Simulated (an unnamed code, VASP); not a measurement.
# GaS: VASP beside the unnamed code, part 2 of 2

One calculation is typed for both programs; each brings its own data sets. How far apart do they land? The structure shown is the start of the unnamed-code relaxation below; VASP solves that cell, so the two are compared at the walk's first step.

VASP 6.6.1 and the unnamed code.

So far. Step 3 (VASP: single point, PBEsol, start cell, pair 1): The run ends at a pressure of 8.79 GPa, with forces up to 1.0 eV/Å.

## Step 6: VASP: single point, PBEsol, start cell, pair 2

Level of this step: PBEsol; plane waves and PAW (Ga_d, S) (VASP).

The same cell, functional, mesh and smearing now go to VASP, with its own data sets.

File INCAR:

```
SYSTEM = GaS
PREC = Accurate
ENCUT = 400
EDIFF = 1E-06
NELM = 120
ISMEAR = 0
SIGMA = 0.02
LREAL = .FALSE.
ALGO = Normal
GGA = PS
NBANDS = 25
LORBIT = 11
LWAVE = .FALSE.
LCHARG = .FALSE.
ISIF = 2
LASPH = .TRUE.
GGA_COMPAT = .FALSE.
EFERMI = MIDGAP
KPAR = 2
```

File POSCAR:

```
GaS
1.0
    1.7528320000      1.0119980000      7.7899820000
   -1.7528320000      1.0119980000      7.7899820000
    0.0000000000     -2.0239960000      7.7899820000
Ga S
2 2
Direct
    0.9490128903      0.9490128903      0.9490128903
    0.0509871097      0.0509871097      0.0509871097
    0.2369965682      0.2369965682      0.2369965682
    0.7630034746      0.7630034746      0.7630034746
```

File KPOINTS:

```
Automatic mesh
0
Gamma
9 9 9
0 0 0
```

PAW data sets: Ga_d and S (PBE family, release 64).

On the command line:

```console
$ mpirun -np 2 vasp_std
```

Numbers of over 12 decimals in the logs are rounded to 6 here.

The program printed:

```text
[banner, memory and clock lines left out]
running    2 mpi-ranks, on    1 nodes
[...]
[... a notice as in an earlier step ...]

 LDA part: xc-table for (Slater+PW92), standard interpolation
 POSCAR, INCAR and KPOINTS ok, starting setup
[...]
entering main loop
       N       E                     dE             d eps       ncg     rms          rms(c)
DAV:   1     0.257407264977E+03    0.25741E+03   -0.16049E+04  4284   0.193E+03
DAV:   2     0.132885466743E+02   -0.24412E+03   -0.23740E+03  4754   0.424E+02
DAV:   3    -0.174007702378E+02   -0.30689E+02   -0.30245E+02  5288   0.127E+02
DAV:   4    -0.184667013236E+02   -0.10659E+01   -0.10633E+01  5454   0.255E+01
[...]
DAV:  12    -0.179936316709E+02    0.11997E-04   -0.61612E-05  5380   0.727E-02    0.132E-02
DAV:  13    -0.179936377437E+02   -0.60729E-05   -0.18679E-05  5228   0.355E-02    0.731E-03
DAV:  14    -0.179936372521E+02    0.49163E-06   -0.39754E-06  5299   0.241E-02
   1 F= -.17993637E+02 E0= -.17993637E+02  d E =0.000000E+00
```

Parts of OUTCAR (step 6):

```text
  Total        2.4842802      2.4842801      2.1257133      0.0000000      0.0000000     -0.0000000
  in kB       48.0068834     48.0068808     41.0778421      0.0000000      0.0000000     -0.0000000
  external PRESSURE =      45.6972021 kB  Pullay stress =       0.0000000 kB

 POSITION                                       TOTAL-FORCE (eV/Angst)
 -----------------------------------------------------------------------------------
      0.00000      0.00000     22.17838         0.000000      0.000000      0.182363
      0.00000      0.00000      1.19157         0.000000      0.000000     -0.182363
      0.00000      0.00000      5.53860         0.000000     -0.000000     -0.561916
      0.00000      0.00000     17.83135         0.000000     -0.000000      0.561916
 -----------------------------------------------------------------------------------
    total drift:                               -0.000000     -0.000000     -0.000558

  FREE ENERGIE OF THE ION-ELECTRON SYSTEM (eV)
  ---------------------------------------------------
  free  energy   TOTEN  =       -17.9936372521 eV

  energy  without entropy=      -17.9936372521  energy(sigma->0) =      -17.99363725

[... 1 part as in an earlier step ...]

[... 2 further parts left out ...]
[key lines of the parts left out:]
E-fermi :   4.9959
```

The run ends at a pressure of 4.57 GPa, with forces up to 0.56 eV/Å.

## Step 7: Differences

Forces (eV/Å; atoms numbered as in POSCAR):

```
atom       unnamed x, y, z          VASP x, y, z
 Ga1   0.000, 0.000, 0.181   0.000, 0.000, 0.182
 Ga2  0.000, 0.000, -0.181  0.000, 0.000, -0.182
  S3  0.000, 0.000, -0.567  0.000, 0.000, -0.562
  S4   0.000, 0.000, 0.567   0.000, 0.000, 0.562
```

The forces differ by 2.2 meV/Å r.m.s., which is 0.9 % of the r.m.s. force of 0.241 eV/Å (both taken over all components).

## Step 8: unnamed code: relaxation, PBEsol

The two programs are compared at the cell with which this relaxation starts, whose forces are those of its first step. The cell compared in this pair holds 85.56 Å³, against 82.91 Å³ for the pair before.

The structure compared here is the start of the unnamed-code relaxation; VASP solves that cell, so the two are compared at the walk's first step.

File input.yaml:

```yaml
crystal:
  lattice:
    - [1.7712838426, 1.0226512033, 7.8719879856]
    - [-1.7712838426, 1.0226512033, 7.8719879856]
    - [0.0, -2.0453024067, 7.8719879856]
  atoms:
    - { symbol: Ga, position: [0.9490128906, 0.9490128906, 0.9490128906] }
    - { symbol: Ga, position: [0.0509871094, 0.0509871094, 0.0509871094] }
    - { symbol: S, position: [0.2369965476, 0.2369965476, 0.2369965476] }
    - { symbol: S, position: [0.7630034524, 0.7630034524, 0.7630034524] }
kpoints:
  mp_grid: { grid: [9, 9, 9] }
hamiltonian:
  xc: pbesol
scf:
  occupations: { method: gaussian, width: 0.02 }
output:
  forces: true
  stress: true
  eigenvalues: true
relax:
  adjacent_minimum: "off"
  f_tol: 0.001
  max_steps: 60
  cell: { stress_tol: 0.02, fix: [volume] }
```

On the command line:

```console
$ dft run input.yaml --threads 4 --pin off --max-ram 8192MiB --backend cpu --events-out ev --progress --plain --runs-dir out
```

The program printed:

```text
[...]
Crystal: 4 atoms, lattice volume = 85.556 Å³
Basis set: ecut = 420 eV, 1641 PW (Γ), FFT grids on a1−a3, a2−a3, a3, exchange–correlation on 48×48×120 points (8 copies of the dense FFT grid, shifted against one another)
Bands: 23, of which v1, the nominal top of the filled ones, is band 19 counted from 1 (18 counted from 0)
Symmetry: 12 space group operations
[...]
--- Relaxed structure (5 steps of the walk, 5 accepted, 1 SCFs on fresh bases) ---
[...]
cell:  # Å, volume = 85.5562 Å³
    - [1.784850, 1.030484, 7.752776]
    - [-1.784850, 1.030484, 7.752776]
    - [0, -2.060967, 7.752776]
  atoms:
    - { symbol: Ga, position: [0.947798, 0.947798, 0.947798] }
    - { symbol: Ga, position: [0.052202, 0.052202, 0.052202] }
    - { symbol: S, position: [0.234543, 0.234543, 0.234543] }
    - { symbol: S, position: [0.765457, 0.765457, 0.765457] }
[key lines of the parts left out:]
SCF converged after 7 iterations
Free energy (F): -9258.799744 eV
Fermi energy:    7.118227 eV
P = ⅓ Tr σ = 0.5011 GPa (5.011 kbar)
```

It took 26 s on 4 threads of Arm Neoverse N1, shared host; peak memory 0.48 GiB.

## Step 9: VASP: single point, PBEsol, start cell, pair 3

The same cell, functional, mesh and smearing now go to VASP, with its own data sets.

INCAR is that of step 6.

File POSCAR:

```
GaS
1.0
    1.7712840000      1.0226510000      7.8719880000
   -1.7712840000      1.0226510000      7.8719880000
    0.0000000000     -2.0453020000      7.8719880000
Ga S
2 2
Direct
    0.9490128796      0.9490128796      0.9490128796
    0.0509871204      0.0509871204      0.0509871204
    0.2369965503      0.2369965503      0.2369965503
    0.7630034497      0.7630034497      0.7630034497
```

KPOINTS is that of step 6.

On the command line:

```console
$ mpirun -np 2 vasp_std
```

The program printed:

```text
[... set-up lines as in an earlier step ...]
 entering main loop
       N       E                     dE             d eps       ncg     rms          rms(c)
DAV:   1     0.254280431307E+03    0.25428E+03   -0.16101E+04  4339   0.189E+03
DAV:   2     0.129122607209E+02   -0.24137E+03   -0.23454E+03  4738   0.416E+02
DAV:   3    -0.174813330915E+02   -0.30394E+02   -0.30062E+02  5351   0.127E+02
DAV:   4    -0.185150456055E+02   -0.10337E+01   -0.10319E+01  5463   0.252E+01
[...]
DAV:  12    -0.180503022181E+02    0.12956E-04   -0.56910E-05  5378   0.705E-02    0.200E-02
DAV:  13    -0.180503085946E+02   -0.63765E-05   -0.18953E-05  5090   0.313E-02    0.612E-03
DAV:  14    -0.180503081438E+02    0.45083E-06   -0.37409E-06  5252   0.224E-02
   1 F= -.18050308E+02 E0= -.18050308E+02  d E =0.000000E+00
```

OUTCAR, selected parts (step 9):

```text
  Total        1.0965254      1.0965248      0.9437237      0.0000000     -0.0000000      0.0000000
  in kB       20.5342085     20.5341967     17.6727496      0.0000000     -0.0000000      0.0000000
  external PRESSURE =      19.5803849 kB  Pullay stress =       0.0000000 kB

 POSITION                                       TOTAL-FORCE (eV/Angst)
 -----------------------------------------------------------------------------------
      0.00000      0.00000     22.41185         0.000000      0.000000      0.089987
      0.00000      0.00000      1.20411         0.000000      0.000000     -0.089987
      0.00000      0.00000      5.59690         0.000000     -0.000000     -0.265133
      0.00000      0.00000     18.01906         0.000000      0.000000      0.265133
 -----------------------------------------------------------------------------------
    total drift:                               -0.000000     -0.000000     -0.000000

  FREE ENERGIE OF THE ION-ELECTRON SYSTEM (eV)
  ---------------------------------------------------
  free  energy   TOTEN  =       -18.0503081438 eV

  energy  without entropy=      -18.0503081438  energy(sigma->0) =      -18.05030814

[... 1 part as in an earlier step ...]

[... 2 further parts left out ...]
[key lines of the parts left out:]
E-fermi :   4.6935
```

The run ends at a pressure of 1.96 GPa, with forces up to 0.27 eV/Å.

## Step 10: Side by side

Forces (eV/Å; atoms numbered as in POSCAR):

```
atom       unnamed x, y, z          VASP x, y, z
 Ga1   0.000, 0.000, 0.087   0.000, 0.000, 0.090
 Ga2  0.000, 0.000, -0.087  0.000, 0.000, -0.090
  S3  0.000, 0.000, -0.268  0.000, 0.000, -0.265
  S4   0.000, 0.000, 0.268   0.000, 0.000, 0.265
```

The forces differ by 1.7 meV/Å r.m.s., which is 1.5 % of the r.m.s. force of 0.114 eV/Å (both taken over all components).

## Step 11: Summary of results

```
r.m.s. force difference (single point, PBEsol, start cell, pair 1) : 1.0 % of the r.m.s. force
r.m.s. force difference (single point, PBEsol, start cell, pair 2) : 0.92 % of the r.m.s. force
r.m.s. force difference (single point, PBEsol, start cell, pair 3) : 1.7 meV/Å
```

**Reading.** The r.m.s. force difference is 1.0 % of the r.m.s. force (single point, PBEsol, start cell, pair 1), within the 3 % picked in this series as the mark of a large difference. 9 further pairs of this series are not shown here. Such differences can come from data sets, numerical settings and the points named under the comparisons, not from the functional's error against experiment.

[Lines on the potential files, build, host, timing and source positions are cut from VASP's logs without a mark.]

[Logs are printed without paths, hosts, clocks, repeated set-up lines and the standing remarks that a program may print on its own settings, such as how far it seeks lower states.]

[Hosts, paths, dates, database ids (printed as entryN), source tags and the programs' standing remarks are cut or masked in the printed files.]

[VASP runs that did not converge can be left out without a line of their own.]
